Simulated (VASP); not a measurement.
# Si32Ag (a cell with a defect) in VASP: notebook

Aim: see how the results for Si32Ag (a cell with a defect) move with the level of theory and the settings. Levels: PBE, LDA. Tasks: single point.

All numbers are computed with VASP 6.6.1; they aren't measurements. Logs are shortened: lines on timing, memory, paths and dates and some standing lists are left out, and cuts for length are marked.

### 1 The cell of the first run

The cell holds a defect, 33 atoms: a = 9.474 Å, b = 9.474 Å, c = 9.474 Å, α = 109.47°, β = 109.47°, γ = 109.47°.

### 2 Single point, PBE

INCAR

```
SYSTEM = Si32Ag
PREC = Accurate ; ENCUT = 400
EDIFF = 1E-6 ; ISMEAR = 0
SIGMA = 0.01 ; LREAL = Auto
LASPH = .True. ; NELM = 120
ALGO = Normal ; ISIF = 2
LWAVE = .False. ; LCHARG = .True.
GGA = PE ; LELF = .True.
LVHAR = .True. ; NBANDS = 92
NELECT = 138.0 ; GGA_COMPAT = .False.
```

KPOINTS

```
Automatic mesh
0
Gamma
  1 1 1
  0.25 0.25 0.25
```

POSCAR

```
Si32Ag
1.0
   -5.4697269702      5.4697269702      5.4697269702
    5.4697269702     -5.4697269702      5.4697269702
    5.4697269702      5.4697269702     -5.4697269702
Si Ag
32 1
Direct
   -0.0018395006     -0.0001334457      0.2484957886
    0.0009108296      0.2494558574      0.0016099950
    0.0009939783      0.5014426675      0.7498294690
   -0.0017731972      0.7481755657      0.4999799124
    0.2481663258     -0.0000255010     -0.0017314149
    0.2497826543      0.2517127842      0.7516720533
    0.2481120012      0.4985667976      0.5000218772
    0.2354191698      0.7361209601      0.2357954510
    0.4994483486      0.0000834010      0.7642824181
    0.4995283153      0.2641388750      0.5001270424
    0.4995371233      0.4986545189      0.2485763367
    0.4996312339      0.7482768124     -0.0011615668
    0.7640107161     -0.0000147875      0.4999153491
    0.7514599883      0.2519534860      0.2504091603
    0.7495154664      0.5012905012      0.0012831843
    0.7513526755      0.7504764415      0.7519560716
    0.0098036067     -0.0000765934      0.5001670198
   -0.0002789195      0.2499229559      0.2502463265
   -0.0100306485      0.4898760663     -0.0098302642
   -0.0004467039      0.7500338655      0.7500768475
    0.2450448905      0.0001421934      0.2452229468
    0.2495851605      0.2500194134      0.0000334523
    0.2494986296      0.5000369940      0.7499567920
    0.2452704037      0.7455329402      0.5000161285
    0.5000647089      0.0000362899      0.0102221646
    0.4994584675      0.2543917862      0.7544746109
    0.4999032941      0.5100563056      0.5003678459
    0.4997235657      0.7456785169      0.2458419908
    0.7540367979     -0.0000204069      0.7543265656
    0.7541935735      0.2544434588      0.5000236516
    0.7495037320      0.5001995056      0.2498935369
    0.7495277484      0.7498702909      0.0000962087
    0.5000330365      0.0000782150      0.5001602156
```

Potentials or basis: VASP PAW PBE potentials, release 64 (Si, Ag).

The run is started by

```console
$ cat potpaw_PBE.64/Si/POTCAR potpaw_PBE.64/Ag/POTCAR > POTCAR
$ mpirun -np 1 vasp_std > vasp.out
```

OUTCAR:

```text
SYSTEM = Si32Ag
   PREC = Accurate
   ENCUT = 400
   EDIFF = 1E-6
   ISMEAR = 0
   LREAL = Auto
   LASPH = .True.
   NELM = 120
   ISIF = 2
   GGA = PE
   NELECT = 138.0

 ion  position               nearest neighbor table
   1  0.998  1.000  0.248-  21 2.35  17 2.35  18 2.36  32 2.36
   2  0.001  0.249  0.002-  29 2.35  19 2.35  18 2.36  22 2.36
   3  0.001  0.501  0.750-  30 2.35  19 2.35  23 2.36  20 2.36
   4  0.998  0.748  0.500-  24 2.35  17 2.35  31 2.36  20 2.36
   5  0.248  1.000  0.998-  21 2.35  25 2.35  20 2.36  22 2.36
   6  0.250  0.252  0.752-  26 2.35  17 2.35  23 2.36  22 2.36
   7  0.248  0.499  0.500-  24 2.35  27 2.35  18 2.36  23 2.36
   8  0.235  0.736  0.236-  19 2.33  21 2.44  28 2.44  24 2.44  33 2.50
   9  0.499  0.000  0.764-  25 2.33  26 2.44  24 2.44  29 2.45  33 2.50
  10  0.500  0.264  0.500-  27 2.33  26 2.44  21 2.44  30 2.45  33 2.50
  11  0.500  0.499  0.249-  28 2.35  27 2.35  31 2.36  22 2.36
  12  0.500  0.748  0.999-  28 2.35  25 2.35  32 2.36  23 2.36
  13  0.764  1.000  0.500-  17 2.33  28 2.44  30 2.44  29 2.44  33 2.50
  14  0.751  0.252  0.250-  30 2.35  25 2.35  18 2.36  31 2.36
  15  0.750  0.501  0.001-  26 2.35  19 2.35  32 2.36  31 2.36
  16  0.751  0.750  0.752-  29 2.35  27 2.35  32 2.36  20 2.36
  17  0.010  1.000  0.500-  13 2.33   6 2.35   1 2.35   4 2.35
  18  1.000  0.250  0.250-   2 2.36   7 2.36   1 2.36  14 2.36
  19  0.990  0.490  0.990-   8 2.33   3 2.35   2 2.35  15 2.35
  20  1.000  0.750  0.750-   5 2.36  16 2.36   3 2.36   4 2.36
  21  0.245  0.000  0.245-   1 2.35   5 2.35   8 2.44  10 2.44  33 2.79
  22  0.250  0.250  0.000-   5 2.36   6 2.36   2 2.36  11 2.36
  23  0.249  0.500  0.750-   3 2.36   7 2.36   6 2.36  12 2.36
  24  0.245  0.746  0.500-   4 2.35   7 2.35   9 2.44   8 2.44  33 2.78
  25  0.500  0.000  0.010-   9 2.33  12 2.35  14 2.35   5 2.35
  26  0.499  0.254  0.754-   6 2.35  15 2.35   9 2.44  10 2.44  33 2.79
  27  0.500  0.510  0.500-  10 2.33  16 2.35   7 2.35  11 2.35
  28  0.500  0.746  0.246-  12 2.35  11 2.35  13 2.44   8 2.44  33 2.78
  29  0.754  1.000  0.754-  16 2.35   2 2.35  13 2.44   9 2.45  33 2.78
  30  0.754  0.254  0.500-   3 2.35  14 2.35  13 2.44  10 2.45  33 2.78
  31  0.750  0.500  0.250-   4 2.36  15 2.36  11 2.36  14 2.36
  32  0.750  0.750  0.000-  12 2.36  16 2.36  15 2.36   1 2.36
  33  0.500  0.000  0.500-  13 2.50  10 2.50   8 2.50   9 2.50  29 2.78  28 2.78  30 2.78  24 2.78
                            26 2.79  21 2.79

  LATTYP: Found a body centered cubic cell.
 ALAT       =    10.9394539404

  Lattice vectors:

 A1 = (  -5.4697269702,   5.4697269702,   5.4697269702)
 A2 = (   5.4697269702,  -5.4697269702,   5.4697269702)
 A3 = (   5.4697269702,   5.4697269702,  -5.4697269702)

Analysis of symmetry for initial positions (statically):
=====================================================================
[... 173 lines left out ...]
   NELECT =     138.0000    total number of electrons
   NUPDOWN=      -1.0000    fix difference up-down
   EMIN   =  10.00;   EMAX   =-10.00  energy-range for DOS
   EFERMI =   0.00;   METHOD = LEGACY
   ISMEAR =     0;   SIGMA  =   0.01  broadening in eV -4-tet -1-fermi 0-gaus
   EFERMI_NEDOS =   21; number of points for ismear=-14 and -15
   IALGO  =     38    algorithm
   IMIX   =      4    mixing-type and parameters
     AMIX     =   0.40;   BMIX     =  1.00
     AMIX_MAG =   1.60;   BMIX_MAG =  1.00
  volume/ion in A,a.u.               =      19.84       133.86
  Fermi-wavevector in a.u.,A,eV,Ry     =   0.974351  1.841257 12.916832  0.949360
  Thomas-Fermi vector in A             =   2.104804
   LORBIT       =      0    0 simple, 1 ext, 2 COOP (PROOUT), +10 PAW based schemes
   GGA     = PE    functional components
   LHFCALC =     F    Hartree Fock is set to
   AEXX    =    0.0000 exact exchange contribution
   IVDW    =     0    specifies the selected vdW correction
   LEPSILON=     F    determine dielectric tensor
   LRPA    =     F    only Hartree local field effects (RPA)
 non-spin polarized calculation
 Gauss-broadening in eV      SIGMA  =   0.01
  energy-cutoff  :      400.00
  volume of cell :      654.57
 maximum number of plane-waves:     11872
 NGX is ok and might be reduce to    64
   NGX = 31   NGY = 31   NGZ = 31

 number of electron     137.9999984 magnetization

 Free energy of the ion-electron system (eV)
  ---------------------------------------------------
  ext. energy  EPLUGINS =         0.00000000
  ---------------------------------------------------
  free energy    TOTEN  =      -177.75138159 eV

  energy without entropy =     -177.75138159  energy(sigma->0) =     -177.75138159

 E-fermi :   5.4651     XC(G=0):  -9.4501

 val. band max:        5.3803451486   @ k =   0.2500   0.2500   0.2500
 cond. band min:       6.8924672037   @ k =   0.2500   0.2500   0.2500
 fundamental gap:      1.5121220551
 Fermi energy:         5.4650635893

 k-point     1 :       0.2500    0.2500    0.2500
  band No.  band energies     occupation
      1      -5.3290      2.00000
      2      -5.1158      2.00000
      3      -5.1144      2.00000
      4      -5.1139      2.00000
      5      -3.4284      2.00000
      6      -3.3869      2.00000
[... 73 lines left out ...]
     80       7.5092      0.00000
     81       7.5112      0.00000
 [bands above 81 left out]

------------------------ aborting loop because EDIFF is reached ----------------------------------------

  FORCE on cell =-STRESS in cart. coord.  units (eV):
  Direction    XX          YY          ZZ          XY          YZ          ZX
  --------------------------------------------------------------------------------------
  -------------------------------------------------------------------------------------
  Total       -0.8560775     -0.8613108     -0.8557794      0.0032715     -0.0066716     -0.0029459
  in kB       -2.0953989     -2.1082083     -2.0946692      0.0080075     -0.0163298     -0.0072107
  external PRESSURE =      -2.0994255 kB  Pullay stress =       0.0000000 kB

 VOLUME and BASIS-vectors are now :
 -----------------------------------------------------------------------------
  energy-cutoff  :      400.00
  volume of cell :      654.57
      direct lattice vectors                 reciprocal lattice vectors
    -5.469726970  5.469726970  5.469726970     0.000000000  0.091412241  0.091412241
     5.469726970 -5.469726970  5.469726970     0.091412241  0.000000000  0.091412241
     5.469726970  5.469726970 -5.469726970     0.091412241  0.091412241  0.000000000

 POSITION                                       TOTAL-FORCE (eV/Angst)
 -----------------------------------------------------------------------------------
      1.36854      1.34987      9.56946        -0.010205     -0.002339      0.009369
      1.36828     -1.35067      1.36063        -0.011319     -0.009332      0.014287
      6.83868      1.36404     -1.35317        -0.004432     -0.000895     -0.005589
      1.36704      4.10247      6.81759         0.001870      0.006153      0.003940
      9.57244      1.34807      1.36673         0.017717      0.014048     -0.006698
      4.12200      4.10088     -1.36840         0.005579      0.006666      0.005998
[... 25 lines left out ...]
      0.00240     -0.00135      8.20077         0.002250      0.004229      0.004687
      0.00112      5.47036     -0.00027         0.003000     -0.006191     -0.004518
 -----------------------------------------------------------------------------------
    total drift:                                0.001317     -0.007632     -0.002306

  FREE ENERGIE OF THE ION-ELECTRON SYSTEM (eV)
  ---------------------------------------------------
  free  energy   TOTEN  =      -177.7513815925 eV

  energy  without entropy=     -177.7513815925  energy(sigma->0) =     -177.75138159
```

OSZICAR:

```text
N       E                     dE             d eps       ncg     rms          rms(c)
DAV:   1     0.321876109077E+03    0.32188E+03   -0.45958E+04   184   0.102E+03
DAV:   2    -0.149758650130E+03   -0.47163E+03   -0.44434E+03   220   0.175E+02
DAV:   3    -0.181107992314E+03   -0.31349E+02   -0.30493E+02   224   0.400E+01
DAV:   4    -0.181849916750E+03   -0.74192E+00   -0.73694E+00   216   0.738E+00
DAV:   5    -0.181867126057E+03   -0.17209E-01   -0.17191E-01   224   0.111E+00    0.219E+01
DAV:   6    -0.178643634574E+03    0.32235E+01   -0.12977E+01   208   0.217E+01    0.178E+01
DAV:   7    -0.177975480094E+03    0.66815E+00   -0.44266E+00   208   0.857E+00    0.871E+00
DAV:   8    -0.177779388705E+03    0.19609E+00   -0.12490E+00   216   0.378E+00    0.282E+00
DAV:   9    -0.177738164408E+03    0.41224E-01   -0.27203E-01   208   0.338E+00    0.582E-01
DAV:  10    -0.177751158773E+03   -0.12994E-01   -0.90942E-02   216   0.805E-01    0.451E-01
DAV:  11    -0.177750395235E+03    0.76354E-03   -0.23085E-02   208   0.911E-01    0.270E-01
DAV:  12    -0.177751367595E+03   -0.97236E-03   -0.44334E-03   208   0.200E-01    0.813E-02
DAV:  13    -0.177751386539E+03   -0.18944E-04   -0.32947E-04   208   0.803E-02    0.233E-02
DAV:  14    -0.177751379869E+03    0.66706E-05   -0.79525E-05   216   0.344E-02    0.875E-03
DAV:  15    -0.177751381894E+03   -0.20248E-05   -0.94897E-06   216   0.103E-02    0.429E-03
DAV:  16    -0.177751381593E+03    0.30109E-06   -0.84130E-07   144   0.530E-03
   1 F= -.17775138E+03 E0= -.17775138E+03  d E =-.481948E-33
```

stdout:

```text
POSCAR found type information on POSCAR SiAg
 POSCAR found :  2 types and      33 ions
 scaLAPACK will be used
 LDA part: xc-table for (Slater+PW92), standard interpolation
 POSCAR, INCAR and KPOINTS ok, starting setup
 FFT: planning ... GRIDC
 FFT: planning ... GRID_SOFT
 FFT: planning ... GRID
 WAVECAR not read
 entering main loop
 the old and the new charge density differ
 old charge density:   139.00000 new  138.00000
    0.219E+01
```

Wall time 2.5 min (1 thread of Intel Xeon 8481C, shared host); peak memory 0.53 GiB.

Results:

- Free energy: -177.7514 eV
- Largest force: 0.024 eV/Å

Forces on the atoms (eV/Å):
```
Si  -0.010 -0.002  0.009
Si  -0.011 -0.009  0.014
Si  -0.004 -0.001 -0.006
Si   0.002  0.006  0.004
Si   0.018  0.014 -0.007
Si   0.006  0.007  0.006
Si   0.009 -0.001  0.007
Si   0.003  0.010 -0.002
Si  -0.018  0.004  0.006
Si  -0.017  0.000  0.001
Si  -0.006 -0.004  0.006
Si  -0.008 -0.003 -0.005
Si   0.005  0.008  0.003
Si   0.004  0.002 -0.004
Si  -0.002 -0.003 -0.004
Si  -0.003 -0.004  0.003
Si   0.002 -0.006 -0.006
Si   0.006 -0.005 -0.005
Si   0.013 -0.007 -0.002
Si  -0.008 -0.002  0.002
Si   0.002  0.012 -0.002
Si   0.001  0.002 -0.001
Si   0.003  0.007  0.005
Si   0.003 -0.007 -0.005
Si   0.003 -0.016 -0.001
Si   0.006  0.006  0.004
Si  -0.005 -0.004 -0.004
Si  -0.009 -0.008 -0.003
Si   0.012  0.002 -0.002
Si   0.007 -0.005 -0.002
Si  -0.007  0.008 -0.009
Si   0.002  0.004  0.005
Ag   0.003 -0.006 -0.005
```

Caveat: the k points lie up to 0.81 Å⁻¹ apart, too coarse for converged energies, forces and pressures; the cell carries a net charge on a neutralising background, which shifts energy and pressure; the cell is charged against a uniform background, so pressure and absolute levels hang on convention.

### 3 Single point, PBE

INCAR

```
ALGO = Normal
EDIFF = 1E-6
ENCUT = 400
GGA = PE
GGA_COMPAT = F
ISIF = 2
ISMEAR = 0
LASPH = T
LCHARG = F
LREAL = Auto
LWAVE = F
NBANDS = 92
NELECT = 140.0
NELM = 120
PREC = Accurate
SIGMA = 0.01
```

KPOINTS is that of step 2.

POSCAR

```
Si32Ag
1.0
   -5.4697269702      5.4697269702      5.4697269702
    5.4697269702     -5.4697269702      5.4697269702
    5.4697269702      5.4697269702     -5.4697269702
Si Ag
32 1
Direct
    0.0032100232      0.0002118287      0.2487343089
   -0.0003479277      0.2470023674     -0.0016096809
   -0.0003602253      0.4984445910      0.7469556576
    0.0032037570      0.7487723580      0.5001762671
    0.2499828713      0.0001763851      0.0020037223
    0.2546064113      0.2516162746      0.7516179016
    0.2500624659      0.5019108900      0.5002008713
    0.2377957237      0.7365459494      0.2365864761
    0.5013879574      0.0001532249      0.7640121219
    0.5014472351      0.2636046305      0.5002037070
    0.5014106892      0.5019519609      0.2487685512
    0.5014491061      0.7487318197      0.0019742812
    0.7650978586      0.0001665145      0.5002050831
    0.7529048094      0.2516845416      0.2534659616
    0.7482567356      0.4983738046     -0.0015988130
    0.7527928906      0.7533310916      0.7515698024
    0.0148014371      0.0001990412      0.5001640364
    0.0014088858      0.2502115921      0.2501616646
   -0.0119201778      0.4868176005     -0.0132237738
    0.0014378359      0.7502477797      0.7501860232
    0.2503617701      0.0001513494      0.2491644046
    0.2514166366      0.2501519654      0.0001686898
    0.2514131454      0.5002175442      0.7501938577
    0.2503697490      0.7490643963      0.5002586042
    0.5014635135      0.0002072872      0.0137146727
    0.5014016901      0.2512093097      0.7513169747
    0.5014543368      0.5133550619      0.5001709075
    0.5014115868      0.7490890111      0.2491118937
    0.7524965188      0.0001764589      0.7513169326
    0.7525822373      0.2512526345      0.5002290180
    0.7514249342      0.5002042451      0.2501697246
    0.7514518005      0.7501745620      0.0002019059
    0.5015002450     -0.0000085441      0.5003976754
```

Potentials or basis: VASP PAW PBE potentials, release 64 (Si, Ag).

The run is started by

```console
$ cat potpaw_PBE.64/Si/POTCAR potpaw_PBE.64/Ag/POTCAR > POTCAR
$ mpirun -np 1 vasp_std > vasp.out
```

Wall time 1.9 min (1 thread of Intel Xeon (Emerald Rapids), shared host); peak memory 0.53 GiB.

It converged, with:

```yaml
Free_energy: -163.9847 eV
Largest_force: 0.008 eV/Å
```

Forces in eV/Å, atoms in the order of the input:
```
Si   0.002  0.002 -0.002
Si   0.000  0.000  0.000
Si   0.002  0.002 -0.001
Si   0.001 -0.001  0.002
Si   0.000  0.004  0.001
Si  -0.001 -0.002  0.000
Si  -0.001 -0.001  0.002
Si   0.002  0.001  0.000
Si  -0.003 -0.004  0.006
Si   0.000  0.001 -0.001
Si   0.001  0.001 -0.001
Si   0.004  0.000  0.000
Si   0.004 -0.004 -0.003
Si  -0.001 -0.002 -0.003
Si  -0.001 -0.003  0.000
Si   0.000  0.000  0.000
Si   0.001  0.000 -0.001
Si  -0.002  0.004  0.003
Si   0.002  0.000 -0.001
Si  -0.002  0.002 -0.001
Si  -0.004  0.000  0.002
Si   0.001  0.002  0.002
Si  -0.003  0.004  0.001
Si  -0.002  0.000  0.002
Si   0.002  0.001 -0.003
Si  -0.003  0.002  0.001
Si   0.003 -0.003  0.001
Si   0.003  0.001  0.001
Si   0.000 -0.003 -0.001
Si  -0.001 -0.002 -0.006
Si   0.000  0.002  0.001
Si  -0.003  0.001  0.001
Ag   0.001 -0.003  0.001
```

Levels at points of the mesh, in eV from the Fermi level:
```tsv
k point	band 67	band 68	band 69	band 70	band 71	band 72	band 73	band 74
(0.25, 0.25, 0.25)	-1.67	-1.60	-1.60	-0.09	0.35	0.35	0.35	0.46
```

Caveat: the k points lie up to 0.81 Å⁻¹ apart, too coarse for converged energies, forces and pressures; the cell carries a net charge on a neutralising background, which shifts energy and pressure; the cell is charged against a uniform background, so pressure and absolute levels hang on convention.

(Part 1 of 2 ends here.)
